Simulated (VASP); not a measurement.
**Na7Mg8Sb8 (a cell with a defect): single point with PBE**

Na7Mg8Sb8 (a cell with a defect):

```xyz
23
Lattice="9.2809 0.0000 0.0000 0.0000 9.2809 0.0000 0.0000 0.0000 7.6194" Properties=species:S:1:pos:R:3 pbc="T T T"
Mg   -0.0162   -0.0142    0.0053
Mg    2.3453    2.3467    0.0046
Mg    0.0359    4.6032    0.1446
Mg    2.3613    6.9287    0.1447
Mg    4.6015    0.0378   -0.1345
Mg    6.9268    2.3630   -0.1347
Mg    4.6179    4.6193    0.0046
Mg    6.9787    6.9808    0.0053
Na    2.3091   -0.0610    4.8922
Na   -0.0616    2.3126    2.7361
Na    2.2848    4.6798    4.9159
Na   -1.1588    8.1227    3.8141
Na    4.6753    2.2901    2.7125
Na    7.0265    4.6555    4.8923
Na    4.6516    7.0259    2.7364
Sb    2.3197    0.0394    1.7433
Sb    0.0377    2.3214    5.8861
Sb    2.3757    4.5888    1.8247
Sb    0.1158    6.8487    6.0459
Sb    6.8465    0.1180    1.5838
Sb    4.5875    2.3771    5.8043
Sb    6.9251    4.6448    1.7432
Sb    4.6431    6.9270    5.8862
```

* Program: VASP 6.6.1
* Task: single point
* Functional: PBE
* Potentials or basis: VASP PAW PBE potentials, release 64 (Mg, Na_pv, Sb)
* Cutoff: 520 eV
* k mesh: 2 × 2 × 2
* Occupations: fermi-dirac, width 0.1 eV
* Spin: no spin polarisation

```json
{"Pressure": "0.9 GPa", "Largest force": "0.033 eV/Å", "Band gap on the k mesh": "none (metal or under the smearing width)"}
```

Forces on the atoms (eV/Å):
```
Mg  -0.005 -0.004  0.000
Mg  -0.003 -0.002  0.000
Mg  -0.004  0.008  0.030
Mg  -0.007  0.004  0.030
Mg   0.008 -0.005 -0.031
Mg   0.004 -0.007 -0.031
Mg   0.003  0.005  0.000
Mg   0.006  0.005  0.000
Na   0.031  0.000  0.007
Na  -0.001  0.029 -0.005
Na   0.002 -0.002  0.004
Na   0.000  0.001 -0.001
Na   0.001 -0.001 -0.003
Na   0.000 -0.030  0.006
Na  -0.028  0.001 -0.005
Sb   0.006 -0.020 -0.005
Sb  -0.018  0.007  0.002
Sb  -0.003 -0.004 -0.001
Sb  -0.001 -0.008 -0.020
Sb  -0.008  0.000  0.026
Sb  -0.006  0.001 -0.003
Sb   0.026 -0.006  0.002
Sb  -0.004  0.028 -0.002
```

Stress tensor (GPa, compression positive):
```
 0.73 -0.13  0.46
-0.13  0.73 -0.46
 0.46 -0.46  1.29
```

Levels at points of the mesh, in eV from the Fermi level:
| k point | band 49 | band 50 | band 51 | band 52 | band 53 | band 54 | band 55 | band 56 | band 57 | band 58 |
| --- | --- | --- | --- | --- | --- | --- | --- | --- | --- | --- |
| (0.00, 0.00, 0.00) | -0.41 | -0.39 | -0.36 | -0.01 | 0.02 | 1.10 | 1.11 | 1.51 | 1.55 | 1.76 |
| (0.50, 0.00, 0.00) | -1.03 | -0.58 | -0.56 | -0.03 | -0.01 | 1.61 | 1.77 | 1.90 | 1.96 | 2.00 |
| (0.00, 0.50, 0.00) | -1.03 | -0.58 | -0.56 | -0.03 | -0.01 | 1.61 | 1.77 | 1.90 | 1.96 | 2.00 |
| (0.50, 0.50, 0.00) | -1.00 | -0.70 | -0.69 | -0.68 | -0.51 | 2.20 | 2.26 | 2.31 | 2.40 | 2.54 |
| (0.00, 0.00, 0.50) | -0.45 | -0.42 | -0.33 | -0.21 | -0.19 | 1.51 | 1.64 | 1.79 | 1.82 | 1.94 |
| (0.50, 0.00, 0.50) | -0.95 | -0.91 | -0.88 | -0.16 | -0.15 | 1.90 | 1.97 | 2.22 | 2.23 | 2.38 |
| (0.00, 0.50, 0.50) | -0.95 | -0.91 | -0.88 | -0.16 | -0.15 | 1.90 | 1.97 | 2.22 | 2.23 | 2.38 |
| (0.50, 0.50, 0.50) | -0.90 | -0.73 | -0.69 | -0.64 | -0.41 | 2.18 | 2.22 | 2.33 | 2.36 | 2.71 |

It took 8.9 min on 1 thread of Intel(R) Xeon(R) Platinum 8488C (Sapphire Rapids), on a shared host, peak memory 0.77 GiB.

Caveat: the k mesh is coarse (spacing up to 0.41 Å⁻¹), so the values aren't converged. Spin-orbit coupling is left out, which matters for the levels of Sb.
